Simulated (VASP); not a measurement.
# Y2Be2SiO7 (P-42_1m) in VASP: electric field gradients with r2SCAN

Aim: the electric field gradients of Y2Be2SiO7 with r2SCAN.

All numbers are computed with VASP 6.6.1; they aren't measurements. Logs are shortened: lines on timing, memory, paths and dates and some standing lists are left out, and cuts for length are marked.

## Step 1: The cell of the first run

The structure is tetragonal, space group P-42_1m (No. 113). Conventional cell: a = 7.281 Å, b = 7.281 Å, c = 4.755 Å, α = 90.00°, β = 90.00°, γ = 90.00°. Y (site symmetry m) has 8 O at 2.25 to 2.62 Å and 3 Be at 3.01 to 3.10 Å within 3.1 Å. Within 2.1 Å of Be (site symmetry m) lie 4 O at 1.56 to 1.69 Å. Si (site symmetry -4) has 4 O at 1.64 Å within 2.2 Å. Within 2.1 Å of O (site symmetry m) lie 1 Be at 1.58 Å. Within 2.2 Å of O (site symmetry 1) lie 1 Si at 1.64 Å and 1 Be at 1.69 Å. Within 2.1 Å of O (site symmetry 2mm) lie 2 Be at 1.56 Å.

## Step 2: Electric field gradients, r2SCAN

File POSCAR:

```
Y2Be2SiO7
1.0
    7.2810000000      0.0000000000      0.0000000000
    0.0000000000      7.2810000000      0.0000000000
    0.0000000000      0.0000000000      4.7550000000
Y Be Si O
4 4 2 14
Direct
    0.8410868841      0.3410868841      0.5066285163
    0.3410868841      0.1589131159      0.4933714837
    0.1589131159      0.6589131159      0.5066285163
    0.6589131159      0.8410868841      0.4933714837
    0.6372034876      0.1372034876      0.9592054880
    0.1372034876      0.3627965124      0.0407945120
    0.3627965124      0.8627965124      0.9592054880
    0.8627965124      0.6372034876      0.0407945120
    0.0000000000      0.0000000000      0.0000000000
    0.5000000000      0.5000000000      0.0000000000
    0.6417050933      0.1417050933      0.2916111865
    0.1417050933      0.3582949067      0.7083888135
    0.3582949067      0.8582949067      0.2916111865
    0.8582949067      0.6417050933      0.7083888135
    0.9184441365      0.8370972089      0.2016786286
    0.8370972089      0.0815558635      0.7983213714
    0.0815558635      0.1629027911      0.2016786286
    0.1629027911      0.9184441365      0.7983213714
    0.4184441365      0.6629027911      0.7983213714
    0.3370972089      0.4184441365      0.2016786286
    0.5815558635      0.3370972089      0.7983213714
    0.6629027911      0.5815558635      0.2016786286
    0.0000000000      0.5000000000      0.1819029862
    0.5000000000      0.0000000000      0.8180970138
```

File INCAR.step1:

```
SYSTEM = Y2Be2SiO7
PREC = Accurate
ENCUT = 520
ISMEAR = -1
SIGMA = 0.02
LREAL = Auto
LASPH = .True.
NELM = 100
NBANDS = 90
GGA = PE
ALGO = Normal
EDIFF = 1E-4
LWAVE = .True.
LCHARG = .False.
```

File INCAR.step2:

```
SYSTEM = Y2Be2SiO7
PREC = Accurate
ENCUT = 520
EDIFF = 1E-8
ISMEAR = -1
SIGMA = 0.02
LREAL = Auto
LASPH = .True.
NELM = 100
ALGO = Normal
ISIF = 2
LWAVE = .False.
LCHARG = .False.
METAGGA = R2SCAN
LMIXTAU = .True.
LEFG = .True.
NBANDS = 90
ISTART = 1
```

File KPOINTS:

```
Automatic mesh
0
Gamma
  3 3 5
  0 0 0
```

Potentials or basis: VASP PAW PBE potentials, release 64 (Y_sv, Be, Si, O).

On the command line:

```bash
$ cat potpaw_PBE.64/Y_sv/POTCAR potpaw_PBE.64/Be/POTCAR potpaw_PBE.64/Si/POTCAR potpaw_PBE.64/O/POTCAR > POTCAR
$ cp INCAR.step1 INCAR
$ mpirun -np 1 vasp_std > vasp.out
$ cp INCAR.step2 INCAR
$ mpirun -np 1 vasp_std > vasp.out
```

OUTCAR:

```text
SYSTEM = Y2Be2SiO7
   PREC = Accurate
   ENCUT = 520
   EDIFF = 1E-8
   ISMEAR = -1
   LREAL = Auto
   LASPH = .True.
   NELM = 100
   ISIF = 2
   METAGGA = R2SCAN
   ISTART = 1

 ion  position               nearest neighbor table
   1  0.841  0.341  0.507-  23 2.25  11 2.29  21 2.34  16 2.34  14 2.39  12 2.39  22 2.62  17 2.62
                             5 3.01   6 3.10   8 3.10   3 3.27   6 3.34   8 3.34   5 3.34  10 3.61
   2  0.341  0.159  0.493-  24 2.25  12 2.29  20 2.34  17 2.34  13 2.39  11 2.39  21 2.62  18 2.62
                             6 3.01   5 3.10   7 3.10   4 3.27   5 3.34   7 3.34   6 3.34   9 3.61
   3  0.159  0.659  0.507-  23 2.25  13 2.29  19 2.34  18 2.34  14 2.39  12 2.39  20 2.62  15 2.62
                             7 3.01   6 3.10   8 3.10   1 3.27   6 3.34   8 3.34   7 3.34  10 3.61
   4  0.659  0.841  0.493-  24 2.25  14 2.29  22 2.34  15 2.34  11 2.39  13 2.39  16 2.62  19 2.62
                             8 3.01   7 3.10   5 3.10   2 3.27   5 3.34   7 3.34   8 3.34   9 3.61
   5  0.637  0.137  0.959-  24 1.56  11 1.58  21 1.69  16 1.69   1 3.01   2 3.10   4 3.10   4 3.34
                             2 3.34   1 3.34
   6  0.137  0.363  0.041-  23 1.56  12 1.58  20 1.69  17 1.69   2 3.01   1 3.10   3 3.10   1 3.34
                             3 3.34   2 3.34
   7  0.363  0.863  0.959-  24 1.56  13 1.58  19 1.69  18 1.69   3 3.01   2 3.10   4 3.10   4 3.34
                             2 3.34   3 3.34
   8  0.863  0.637  0.041-  23 1.56  14 1.58  22 1.69  15 1.69   4 3.01   3 3.10   1 3.10   1 3.34
                             3 3.34   4 3.34
   9  0.000  0.000  0.000-  15 1.64  16 1.64  17 1.64  18 1.64   1 3.61   2 3.61   3 3.61   4 3.61
                             1 3.65   3 3.65   2 3.65   4 3.65
  10  0.500  0.500  0.000-  19 1.64  20 1.64  21 1.64  22 1.64   1 3.61   2 3.61   3 3.61   4 3.61
                             1 3.65   3 3.65   2 3.65   4 3.65
  11  0.642  0.142  0.292-   5 1.58   1 2.29   4 2.39   2 2.39
  12  0.142  0.358  0.708-   6 1.58   2 2.29   3 2.39   1 2.39
  13  0.358  0.858  0.292-   7 1.58   3 2.29   4 2.39   2 2.39
  14  0.858  0.642  0.708-   8 1.58   4 2.29   1 2.39   3 2.39
  15  0.918  0.837  0.202-   9 1.64   8 1.69   4 2.34   3 2.62
  16  0.837  0.082  0.798-   9 1.64   5 1.69   1 2.34   4 2.62
  17  0.082  0.163  0.202-   9 1.64   6 1.69   2 2.34   1 2.62
  18  0.163  0.918  0.798-   9 1.64   7 1.69   3 2.34   2 2.62
  19  0.418  0.663  0.798-  10 1.64   7 1.69   3 2.34   4 2.62
  20  0.337  0.418  0.202-  10 1.64   6 1.69   2 2.34   3 2.62
  21  0.582  0.337  0.798-  10 1.64   5 1.69   1 2.34   2 2.62
  22  0.663  0.582  0.202-  10 1.64   8 1.69   4 2.34   1 2.62
  23  0.000  0.500  0.182-   6 1.56   8 1.56   1 2.25   3 2.25
  24  0.500  0.000  0.818-   5 1.56   7 1.56   2 2.25   4 2.25

  LATTYP: Found a simple tetragonal cell.
 ALAT       =     7.2810000000
 C/A-ratio  =     0.6530696333

  Lattice vectors:

 A1 = (   7.2810000000,   0.0000000000,   0.0000000000)
 A2 = (   0.0000000000,   7.2810000000,   0.0000000000)
[... 1005 lines left out ...]
  external PRESSURE =      -0.9401716 kB  Pullay stress =       0.0000000 kB

 VOLUME and BASIS-vectors are now :
 -----------------------------------------------------------------------------
  energy-cutoff  :      520.00
  volume of cell :      252.08
      direct lattice vectors                 reciprocal lattice vectors
     7.281000000  0.000000000  0.000000000     0.137343771  0.000000000  0.000000000
     0.000000000  7.281000000  0.000000000     0.000000000  0.137343771  0.000000000
     0.000000000  0.000000000  4.755000000     0.000000000  0.000000000  0.210304942

 POSITION                                       TOTAL-FORCE (eV/Angst)
 -----------------------------------------------------------------------------------
      6.12395      2.48345      2.40902        -0.013969     -0.013969     -0.012597
      2.48345      1.15705      2.34598        -0.013969      0.013969      0.012597
      1.15705      4.79755      2.40902         0.013969      0.013969     -0.012597
      4.79755      6.12395      2.34598         0.013969     -0.013969      0.012597
      4.63948      0.99898      4.56102        -0.074657     -0.074657      0.006586
      0.99898      2.64152      0.19398        -0.074657      0.074657     -0.006586
[... 16 lines left out ...]
      0.00000      3.64050      0.86495        -0.000000      0.000000     -0.117997
      3.64050      0.00000      3.89005        -0.000000      0.000000      0.117997
 -----------------------------------------------------------------------------------
    total drift:                                0.000000      0.000000     -0.000000

  FREE ENERGIE OF THE ION-ELECTRON SYSTEM (eV)
  ---------------------------------------------------
  free  energy   TOTEN  =      -282.9251101750 eV

  energy  without entropy=     -282.9251101750  energy(sigma->0) =     -282.92511017

 Electric field gradients (V/A^2)
---------------------------------------------------------------------
 ion       V_xx      V_yy      V_zz      V_xy      V_xz      V_yz
---------------------------------------------------------------------
   1     -21.450   -21.450    42.900   -89.380    23.438    23.438
   2     -21.450   -21.450    42.900    89.380   -23.438    23.438
   3     -21.450   -21.450    42.900   -89.380   -23.438   -23.438
   4     -21.450   -21.450    42.900    89.380    23.438   -23.438
   5       2.475     2.475    -4.950    -2.709    -2.125    -2.125
   6       2.475     2.475    -4.950     2.709     2.125    -2.125
[... 16 lines left out ...]
  23      -3.172    -3.172     6.344    -0.205     0.000    -0.000
  24      -3.172    -3.172     6.344     0.205    -0.000     0.000
---------------------------------------------------------------------

 Electric field gradients after diagonalization (V/A^2)
 (convention: |V_zz| > |V_xx| > |V_yy|)
----------------------------------------------------------------------
 ion       V_xx      V_yy      V_zz     asymmetry (V_yy - V_xx)/ V_zz
----------------------------------------------------------------------
   1      67.930    49.742  -117.672       0.155
   2      67.930    49.742  -117.672       0.155
   3      67.930    49.742  -117.672       0.155
   4      67.930    49.742  -117.672       0.155
   5       5.184     1.228    -6.411       0.617
   6       5.184     1.228    -6.411       0.617
[... 16 lines left out ...]
  23      -3.377    -2.967     6.344       0.065
  24      -3.377    -2.967     6.344       0.065
----------------------------------------------------------------------

           NMR quadrupolar parameters

 Cq : quadrupolar parameter    Cq=e*Q*V_zz/h
 eta: asymmetry parameters     (V_yy - V_xx)/ V_zz
 Q  : nuclear electric quadrupole moment in mb (millibarn)
----------------------------------------------------------------------
 ion       Cq(MHz)       eta       Q (mb)
----------------------------------------------------------------------
   1      -0.285       0.155       1.000
   2      -0.285       0.155       1.000
   3      -0.285       0.155       1.000
   4      -0.285       0.155       1.000
   5      -0.016       0.617       1.000
   6      -0.016       0.617       1.000
[... 16 lines left out ...]
  23       0.015       0.065       1.000
  24       0.015       0.065       1.000
----------------------------------------------------------------------
```

It took 33 min on 1 thread of AMD EPYC 7R43 (Zen 3), shared host; peak memory 0.4 GiB.

Results:

* Free energy: -282.9251 eV
* Pressure: -0.1 GPa
* Largest force: 0.353 eV/Å
* Band gap on the k mesh: 5.92 eV
* Largest electric field gradient by atom: Y -117.7; Be -6.4; Si +1.2; O +12.4, +39.9, +6.3 (each value once) V/Å²

Forces on the atoms (eV/Å):
```
Y   -0.014 -0.014 -0.013
Y   -0.014  0.014  0.013
Y    0.014  0.014 -0.013
Y    0.014 -0.014  0.013
Be  -0.075 -0.075  0.007
Be  -0.075  0.075 -0.007
Be   0.075  0.075  0.007
Be   0.075 -0.075 -0.007
Si   0.000  0.000  0.000
Si   0.000  0.000  0.000
O   -0.001 -0.001 -0.125
O   -0.001  0.001  0.125
O    0.001  0.001 -0.125
O    0.001 -0.001  0.125
O    0.119  0.227 -0.243
O    0.227 -0.119  0.243
O   -0.119 -0.227 -0.243
O   -0.227  0.119  0.243
O    0.119 -0.227  0.243
O    0.227  0.119 -0.243
O   -0.119  0.227  0.243
O   -0.227 -0.119 -0.243
O    0.000  0.000 -0.118
O    0.000  0.000  0.118
```

Stress tensor (GPa, compression positive):
```
 0.15  0.00  0.00
 0.00  0.15  0.00
 0.00  0.00 -0.57
```

Electric field gradients, principal values (V/Å²):
```csv
atom,least,middle,greatest (by size)
1 Y,49.742,67.930,-117.672
2 Y,49.742,67.930,-117.672
3 Y,49.742,67.930,-117.672
4 Y,49.742,67.930,-117.672
5 Be,1.228,5.184,-6.411
6 Be,1.228,5.184,-6.411
7 Be,1.228,5.184,-6.411
8 Be,1.228,5.184,-6.411
9 Si,-0.618,-0.618,1.237
10 Si,-0.618,-0.618,1.237
11 O,-3.108,-9.326,12.434
12 O,-3.108,-9.326,12.434
13 O,-3.108,-9.326,12.434
14 O,-3.108,-9.326,12.434
15 O,-12.986,-26.961,39.947
16 O,-12.986,-26.961,39.947
17 O,-12.986,-26.961,39.947
18 O,-12.986,-26.961,39.947
19 O,-12.986,-26.961,39.947
20 O,-12.986,-26.961,39.947
21 O,-12.986,-26.961,39.947
22 O,-12.986,-26.961,39.947
23 O,-2.967,-3.377,6.344
24 O,-2.967,-3.377,6.344
```

Caveat: without QUAD_EFG the Cq values of the log hold for a quadrupole moment of 1 mb, not for the nuclei; the PAW data sets were made with another functional, which shifts forces and pressure a little. A k mesh can miss the band edges.
